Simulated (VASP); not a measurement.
# KCd3 (Fm-3m) in VASP: a series of runs

Runs on KCd3. Level: PBEsol. Tasks: single point.

All numbers are computed with VASP 6.6.1; they aren't measurements. Logs are shortened: lines on timing, memory, paths and dates and some standing lists are left out, and cuts for length are marked.

**1. The cell of the first run**

It takes space group Fm-3m (No. 225, cubic). The conventional cell has a = 7.689 Å, b = 7.689 Å, c = 7.689 Å, α = 90.00°, β = 90.00°, γ = 90.00°. Within 4.4 Å of K (site symmetry m-3m) lie 14 Cd at 3.33 to 3.84 Å. Cd (site symmetry -43m) has 4 K at 3.33 Å and 10 Cd at 3.33 to 3.84 Å within 4.4 Å. Cd (site symmetry m-3m) has 8 Cd at 3.33 Å and 6 K at 3.84 Å within 4.4 Å.

**2. Single point, PBEsol**

The input, INCAR:

```
SYSTEM = KCd3
  ALGO = Normal
  EDIFF = 1E-6
  ENCUT = 500
  GGA = PS
  GGA_COMPAT = .FALSE.
  ISIF = 2
  ISMEAR = -1
  LASPH = .TRUE.
  LCHARG = .FALSE.
  LREAL = .FALSE.
  LWAVE = .FALSE.
  NBANDS = 30
  NELM = 120
  PREC = Accurate
  SIGMA = 0.15
```

The input, KPOINTS:

```
k-points
0
G
  5 5 5
  0 0 0
```

The input, POSCAR:

```
KCd3
1.0
    0.0000000000      3.8444434636      3.8444434636
    3.8444434636      0.0000000000      3.8444434636
    3.8444434636      3.8444434636      0.0000000000
K Cd
1 3
Direct
    0.0000000000      0.0000000000      0.0000000000
    0.2500000000      0.2500000000      0.2500000000
    0.7500000000      0.7500000000      0.7500000000
    0.5000000000      0.5000000000      0.5000000000
```

Potentials or basis: VASP PAW PBE potentials, release 64 (K_sv, Cd).

Run with:

```bash
$ cat potpaw_PBE.64/K_sv/POTCAR potpaw_PBE.64/Cd/POTCAR > POTCAR
$ mpirun -np 1 vasp_std > vasp.out
```

OUTCAR:

```text
SYSTEM = KCd3
   EDIFF = 1E-6
   ENCUT = 500
   GGA = PS
   ISIF = 2
   ISMEAR = -1
   LASPH = .TRUE.
   LREAL = .FALSE.
   NELM = 120
   PREC = Accurate

 ion  position               nearest neighbor table
   1  0.000  0.000  0.000-   3 3.33   3 3.33   3 3.33   2 3.33   2 3.33   2 3.33   3 3.33   2 3.33

   2  0.250  0.250  0.250-   1 3.33   1 3.33   1 3.33   4 3.33   4 3.33   4 3.33   4 3.33   1 3.33

   3  0.750  0.750  0.750-   4 3.33   4 3.33   4 3.33   1 3.33   1 3.33   1 3.33   4 3.33   1 3.33

   4  0.500  0.500  0.500-   2 3.33   2 3.33   2 3.33   3 3.33   3 3.33   3 3.33   3 3.33   2 3.33

  LATTYP: Found a face centered cubic cell.
 ALAT       =     7.6888869272

  Lattice vectors:

 A1 = (   0.0000000000,   3.8444434636,   3.8444434636)
 A2 = (   3.8444434636,   0.0000000000,   3.8444434636)
 A3 = (   3.8444434636,   3.8444434636,   0.0000000000)

Analysis of symmetry for initial positions (statically):
=====================================================================
 Subroutine PRICEL returns:
 Original cell was already a primitive cell.

 Routine SETGRP: Setting up the symmetry group for a
 face centered cubic supercell.

 Subroutine GETGRP returns: Found 48 space group operations
 (whereof 48 operations were pure point group operations)
 out of a pool of 48 trial point group operations.

The static configuration has the point symmetry O_h .

Analysis of symmetry for dynamics (positions and initial velocities):
=====================================================================
 Subroutine PRICEL returns:
 Original cell was already a primitive cell.

 Routine SETGRP: Setting up the symmetry group for a
 face centered cubic supercell.

 Subroutine GETGRP returns: Found 48 space group operations
 (whereof 48 operations were pure point group operations)
 out of a pool of 48 trial point group operations.

The dynamic configuration has the point symmetry O_h .

 Subroutine INISYM returns: Found 48 space group operations
 (whereof 48 operations are pure point group operations),
 and found     1 'primitive' translations

----------------------------------------------------------------------------------------

                                     Primitive cell

  volume of cell :     113.6398

  direct lattice vectors                    reciprocal lattice vectors
     0.000000000  3.844443464  3.844443464    -0.130057837  0.130057837  0.130057837
     3.844443464  0.000000000  3.844443464     0.130057837 -0.130057837  0.130057837
     3.844443464  3.844443464  0.000000000     0.130057837  0.130057837 -0.130057837

  length of vectors
     5.436864086  5.436864086  5.436864086     0.225266781  0.225266781  0.225266781

  position of ions in fractional coordinates (direct lattice)
     0.000000000  0.000000000  0.000000000
     0.250000000  0.250000000  0.250000000
     0.750000000  0.750000000  0.750000000
     0.500000000  0.500000000  0.500000000

  ion indices of the primitive-cell ions
   primitive index   ion index
                 1           1
                 2           2
                 3           3
                 4           4

----------------------------------------------------------------------------------------

 KPOINTS: k-points

Automatic generation of k-mesh.
 Grid dimensions read from file:
 generate k-points for:    5    5    5

 Generating k-lattice:

  Cartesian coordinates                     Fractional coordinates (reciprocal lattice)
    -0.026011567  0.026011567  0.026011567     0.200000000  0.000000000  0.000000000
     0.026011567 -0.026011567  0.026011567     0.000000000  0.200000000  0.000000000
     0.026011567  0.026011567 -0.026011567     0.000000000  0.000000000  0.200000000

  Length of vectors
     0.045053356  0.045053356  0.045053356

  Shift w.r.t. Gamma in fractional coordinates (k-lattice)
     0.000000000  0.000000000  0.000000000

 Subroutine IBZKPT returns following result:
 ===========================================

 Found     10 irreducible k-points:

 Following reciprocal coordinates:
            Coordinates               Weight
  0.000000  0.000000  0.000000      1.000000
  0.200000  0.000000  0.000000      8.000000
  0.400000  0.000000  0.000000      8.000000
  0.200000  0.200000  0.000000      6.000000
  0.400000  0.200000  0.000000     24.000000
 -0.400000  0.200000  0.000000     24.000000
 -0.200000  0.200000  0.000000     12.000000
  0.400000  0.400000  0.000000      6.000000
 -0.400000  0.400000  0.000000     12.000000
 -0.400000  0.400000  0.200000     24.000000
   k-points           NKPTS =     10   k-points in BZ     NKDIM =     10   number of bands    NBANDS=     30
   number of dos      NEDOS =    301   number of ions     NIONS =      4
   total plane-waves  NPLWV =  64000
   dimension x,y,z NGX =    40 NGY =   40 NGZ =   40
   dimension x,y,z NGXF=    80 NGYF=   80 NGZF=   80
   ions per type =               1   3
   NGX,Y,Z   is equivalent  to a cutoff of  12.23, 12.23, 12.23 a.u.
   NGXF,Y,Z  is equivalent  to a cutoff of  24.46, 24.46, 24.46 a.u.
 SYSTEM =  KCd3
   PREC   = accura    normal or accurate (medium, high low for compatibility)
   ISTART =      0    job   : 0-new  1-cont  2-samecut
   ICHARG =      2    charge: 1-file 2-atom 10-const
   ISPIN  =      1    spin polarized calculation?
   LNONCOLLINEAR =      F non collinear calculations
   LSORBIT =      F    spin-orbit coupling
   LASPH  =      T    aspherical Exc in radial PAW
   ENCUT  =  500.0 eV  36.75 Ry    6.06 a.u.   9.91  9.91  9.91*2*pi/ulx,y,z
   NELM   =    120;   NELMIN=  2; NELMDL= -5     # of ELM steps
   EDIFF  = 0.1E-05   stopping-criterion for ELM
   LREAL  =      F    real-space projection
   EDIFFG = 0.1E-04   stopping-criterion for IOM
   NSW    =      0    number of steps for IOM
   IBRION =     -1    ionic relax: 0-MD 1-quasi-New 2-CG
   NFREE  =      0    steps in history (QN), initial steepest desc. (CG)
   ISIF   =      2    stress and relaxation
   ISYM   =      2    0-nonsym 1-usesym 2-fastsym
   POTIM  = 0.5000    time-step for ionic-motion
   TEBEG  =    0.0;   TEEND  =   0.0 temperature during run
   PSTRESS=    0.0 pullay stress
   NELECT =      45.0000    total number of electrons
   NUPDOWN=      -1.0000    fix difference up-down
   EMIN   =  10.00;   EMAX   =-10.00  energy-range for DOS
   EFERMI =   0.00;   METHOD = LEGACY
   ISMEAR =    -1;   SIGMA  =   0.15  broadening in eV -4-tet -1-fermi 0-gaus
   EFERMI_NEDOS =   21; number of points for ismear=-14 and -15
   IALGO  =     38    algorithm
   IMIX   =      4    mixing-type and parameters
     AMIX     =   0.40;   BMIX     =  1.00
     AMIX_MAG =   1.60;   BMIX_MAG =  1.00
  volume/ion in A,a.u.               =      28.41       191.72
  Fermi-wavevector in a.u.,A,eV,Ry     =   1.202178  2.271787 19.663582  1.445232
  Thomas-Fermi vector in A             =   2.337967
   LORBIT       =      0    0 simple, 1 ext, 2 COOP (PROOUT), +10 PAW based schemes
   GGA     = PS    functional components
   LHFCALC =     F    Hartree Fock is set to
   AEXX    =    0.0000 exact exchange contribution
   IVDW    =     0    specifies the selected vdW correction
   LEPSILON=     F    determine dielectric tensor
   LRPA    =     F    only Hartree local field effects (RPA)
 non-spin polarized calculation
  energy-cutoff  :      500.00
  volume of cell :      113.64
 maximum number of plane-waves:      2900
   NGX = 19   NGY = 19   NGZ = 19

 number of electron      45.0000025 magnetization

 Free energy of the ion-electron system (eV)
  ---------------------------------------------------
  ext. energy  EPLUGINS =         0.00000000
  ---------------------------------------------------
  free energy    TOTEN  =        -4.44865458 eV

  energy without entropy =       -4.29280951  energy(sigma->0) =       -4.37073204

 E-fermi :   1.3644     XC(G=0):  -9.5193

 val. band max:        1.3229099590   @ k =   0.0000   0.0000   0.0000
 cond. band min:       1.4092067705   @ k =   0.4000   0.0000   0.0000
 fundamental gap:      0.0862968115
 Fermi energy:         1.3644436740

 k-point     1 :       0.0000    0.0000    0.0000
  band No.  band energies     occupation
      1     -29.2204      2.00000
      2     -12.8647      2.00000
      3     -12.8647      2.00000
      4     -12.8647      2.00000
      5      -7.5093      2.00000
      6      -7.5093      2.00000
[... 22 lines left out ...]
     29       6.1252      0.00000
     30       6.1252      0.00000

 k-point     2 :       0.2000    0.0000    0.0000
  band No.  band energies     occupation
      1     -29.2201      2.00000
      2     -12.8749      2.00000
      3     -12.8656      2.00000
      4     -12.8656      2.00000
      5      -7.4599      2.00000
      6      -7.4599      2.00000
[... 22 lines left out ...]
     29       6.2629      0.00000
     30       6.2629      0.00000

 k-point     3 :       0.4000    0.0000    0.0000
  band No.  band energies     occupation
      1     -29.2197      2.00000
      2     -12.8907      2.00000
      3     -12.8671      2.00000
      4     -12.8671      2.00000
      5      -7.4273      2.00000
      6      -7.4273      2.00000
[... 22 lines left out ...]
     29       6.1982      0.00000
     30       6.9655      0.00000

 k-point     4 :       0.2000    0.2000    0.0000
  band No.  band energies     occupation
      1     -29.2200      2.00000
      2     -12.8768      2.00000
      3     -12.8662      2.00000
      4     -12.8662      2.00000
      5      -7.4680      2.00000
      6      -7.4291      2.00000
[... 22 lines left out ...]
     29       5.8416      0.00000
     30       6.3237      0.00000

 k-point     5 :       0.4000    0.2000    0.0000
  band No.  band energies     occupation
      1     -29.2196      2.00000
      2     -12.8866      2.00000
      3     -12.8698      2.00000
      4     -12.8675      2.00000
      5      -7.4480      2.00000
      6      -7.4436      2.00000
[... 22 lines left out ...]
     29       6.4357      0.00000
     30       7.1784      0.00000

 k-point     6 :      -0.4000    0.2000    0.0000
  band No.  band energies     occupation
      1     -29.2195      2.00000
      2     -12.8883      2.00000
      3     -12.8739      2.00000
      4     -12.8678      2.00000
      5      -7.4485      2.00000
      6      -7.4407      2.00000
[... 22 lines left out ...]
     29       6.3399      0.00000
     30       7.4080      0.00000

 k-point     7 :      -0.2000    0.2000    0.0000
  band No.  band energies     occupation
      1     -29.2198      2.00000
      2     -12.8826      2.00000
      3     -12.8701      2.00000
      4     -12.8666      2.00000
      5      -7.4560      2.00000
      6      -7.4172      2.00000
[... 22 lines left out ...]
     29       6.3534      0.00000
     30       6.3677      0.00000

 k-point     8 :       0.4000    0.4000    0.0000
  band No.  band energies     occupation
      1     -29.2194      2.00000
      2     -12.8916      2.00000
      3     -12.8685      2.00000
      4     -12.8685      2.00000
      5      -7.4539      2.00000
      6      -7.4539      2.00000
[... 22 lines left out ...]
     29       7.0857      0.00000
     30       7.7100      0.00000

 k-point     9 :      -0.4000    0.4000    0.0000
  band No.  band energies     occupation
      1     -29.2193      2.00000
      2     -12.8890      2.00000
      3     -12.8745      2.00000
      4     -12.8687      2.00000
      5      -7.4584      2.00000
      6      -7.4350      2.00000
[... 22 lines left out ...]
     29       7.1722      0.00000
     30       7.6236      0.00000

 k-point    10 :      -0.4000    0.4000    0.2000
  band No.  band energies     occupation
      1     -29.2194      2.00000
      2     -12.8856      2.00000
      3     -12.8764      2.00000
      4     -12.8694      2.00000
      5      -7.4539      2.00000
      6      -7.4388      2.00000
[... 22 lines left out ...]
     29       6.9209      0.00000
     30       7.1683      0.00000

------------------------ aborting loop because EDIFF is reached ----------------------------------------

  FORCE on cell =-STRESS in cart. coord.  units (eV):
  Direction    XX          YY          ZZ          XY          YZ          ZX
  --------------------------------------------------------------------------------------
  -------------------------------------------------------------------------------------
  Total       -1.2603437     -1.2603437     -1.2603437      0.0000000      0.0000000      0.0000000
  in kB      -17.7692525    -17.7692525    -17.7692525      0.0000000      0.0000000      0.0000000
  external PRESSURE =     -17.7692525 kB  Pullay stress =       0.0000000 kB

 VOLUME and BASIS-vectors are now :
 -----------------------------------------------------------------------------
  energy-cutoff  :      500.00
  volume of cell :      113.64
      direct lattice vectors                 reciprocal lattice vectors
     0.000000000  3.844443464  3.844443464    -0.130057837  0.130057837  0.130057837
     3.844443464  0.000000000  3.844443464     0.130057837 -0.130057837  0.130057837
     3.844443464  3.844443464  0.000000000     0.130057837  0.130057837 -0.130057837

 POSITION                                       TOTAL-FORCE (eV/Angst)
 -----------------------------------------------------------------------------------
      0.00000      0.00000      0.00000        -0.000000     -0.000000     -0.000000
      1.92222      1.92222      1.92222        -0.000000     -0.000000     -0.000000
      5.76667      5.76667      5.76667         0.000000      0.000000      0.000000
      3.84444      3.84444      3.84444        -0.000000     -0.000000     -0.000000
 -----------------------------------------------------------------------------------
    total drift:                               -0.000000     -0.000000      0.000000

  FREE ENERGIE OF THE ION-ELECTRON SYSTEM (eV)
  ---------------------------------------------------
  free  energy   TOTEN  =        -4.4486545792 eV

  energy  without entropy=       -4.2928095075  energy(sigma->0) =       -4.37073204
```

It took 20 s on 1 thread of Intel Xeon 8481C, shared host; peak memory 0.25 GiB.

What came out:

```
Free energy            : -4.4487 eV
Pressure               : -1.8 GPa
Band gap on the k mesh : zero (an odd number of electrons rules out a gap without spin polarisation)
```

Caveat: the PAW data sets were made with another functional, which shifts forces and pressure a little.

**3. Single point, PBEsol**

This run uses another cell than the first one, of 31.10 Å³/atom.

The input, INCAR:

```
ALGO = Normal
EDIFF = 1E-6
ENCUT = 500
GGA = PS
GGA_COMPAT = False
ISIF = 2
ISMEAR = -1
LASPH = True
LCHARG = False
LREAL = False
LWAVE = False
NBANDS = 30
NELM = 120
PREC = Accurate
SIGMA = 0.15
```

The input, KPOINTS:

```
k-points
0
Gamma
  5 5 5
```

The input, POSCAR:

```
KCd3
1.0
    0.0000000000      3.9622030069      3.9622030069
    3.9622030069      0.0000000000      3.9622030069
    3.9622030069      3.9622030069      0.0000000000
K Cd
1 3
Direct
    0.0000000000      0.0000000000      0.0000000000
    0.2500000000      0.2500000000      0.2500000000
    0.7500000000      0.7500000000      0.7500000000
    0.5000000000      0.5000000000      0.5000000000
```

Potentials or basis: VASP PAW PBE potentials, release 64 (K_sv, Cd).

Run with:

```bash
$ cat potpaw_PBE.64/K_sv/POTCAR potpaw_PBE.64/Cd/POTCAR > POTCAR
$ mpirun -np 1 vasp_std > vasp.out
```

Wall time 41 s (1 thread of Intel Xeon (Emerald Rapids), shared host); peak memory 0.26 GiB.

It converged, with:

| Item | Value |
| --- | --- |
| Free energy | -4.3014 eV |
| Pressure | -2.6 GPa |
| Band gap on the k mesh | zero (an odd number of electrons rules out a gap without spin polarisation) |

Levels at points of the mesh, in eV from the Fermi level:
| k point | band 18 | band 19 | band 20 | band 21 | band 22 | band 23 | band 24 | band 25 | band 26 | band 27 |
| --- | --- | --- | --- | --- | --- | --- | --- | --- | --- | --- |
| (0.00, 0.00, 0.00) | -8.28 | -8.28 | -6.16 | -0.33 | 1.08 | 1.08 | 1.08 | 1.41 | 2.33 | 2.33 |

Caveat: the PAW data sets were made with another functional, which shifts forces and pressure a little.

**4. Single point, PBEsol**

This run uses another cell than the first one, of 29.31 Å³/atom.

The input, INCAR:

```
SYSTEM = KCd3
PREC = Accurate
ENCUT = 500
EDIFF = 1E-6
ISMEAR = -1
SIGMA = 0.15
LREAL = .False.
LASPH = .True.
NELM = 120
ALGO = Normal
ISIF = 2
LWAVE = .False.
LCHARG = .True.
GGA = PS
LELF = .True.
LVHAR = .True.
NBANDS = 30
GGA_COMPAT = .False.
```

The input, KPOINTS:

```
Automatic mesh
0
Gamma
  5 5 5
  0 0 0
```

The input, POSCAR:

```
KCd3
1.0
    0.0000000000      3.8844926320      3.8844926320
    3.8844926320      0.0000000000      3.8844926320
    3.8844926320      3.8844926320      0.0000000000
K Cd
1 3
Direct
    0.0000000000      0.0000000000      0.0000000000
    0.2500000000      0.2500000000      0.2500000000
    0.7500000000      0.7500000000      0.7500000000
    0.5000000000      0.5000000000      0.5000000000
```

Run with:

```bash
$ cat potpaw_PBE.64/K_sv/POTCAR potpaw_PBE.64/Cd/POTCAR > POTCAR
$ mpirun -np 1 vasp_std > vasp.out
```

It took 31 s on 1 thread of AMD EPYC (Zen 4), shared host; peak memory 0.21 GiB.

Results (log left out):

```yaml
Free_energy: -4.4055 eV
Pressure: -2.1 GPa
Band_gap_on_the_k_mesh: zero (an odd number of electrons rules out a gap without spin polarisation)
```

Levels at points of the mesh, in eV from the Fermi level:
| k point | band 20 | band 21 | band 22 | band 23 | band 24 | band 25 |
| --- | --- | --- | --- | --- | --- | --- |
| (0.00, 0.00, 0.00) | -6.39 | -0.14 | 1.06 | 1.06 | 1.06 | 1.73 |

Caveat: the PAW data sets were made with another functional, which shifts forces and pressure a little.

**5. The runs side by side**

| cell | gap on the mesh (eV) | pressure (GPa) |
| --- | --- | --- |
| a = 5.437 Å, angles 60.0°, 4 atoms | none | -1.8 |
| a = 5.603 Å, angles 60.0°, 4 atoms | none | -2.6 |
| a = 5.494 Å, angles 60.0°, 4 atoms | none | -2.1 |

Alike in all rows: task single point; level PBEsol; potentials or basis VASP PAW PBE potentials, release 64 (K_sv, Cd); no spin polarisation; k mesh 5 × 5 × 5; cutoff (eV) 500; smearing fermi-dirac 0.15 eV.

Caveats: the PAW data sets were made with another functional, which shifts forces and pressure a little.

Total energies depend on the potentials used, so only differences within one code and one set of settings carry meaning.

The gap in the log of VASP goes by the Fermi energy; the results here count the filled bands.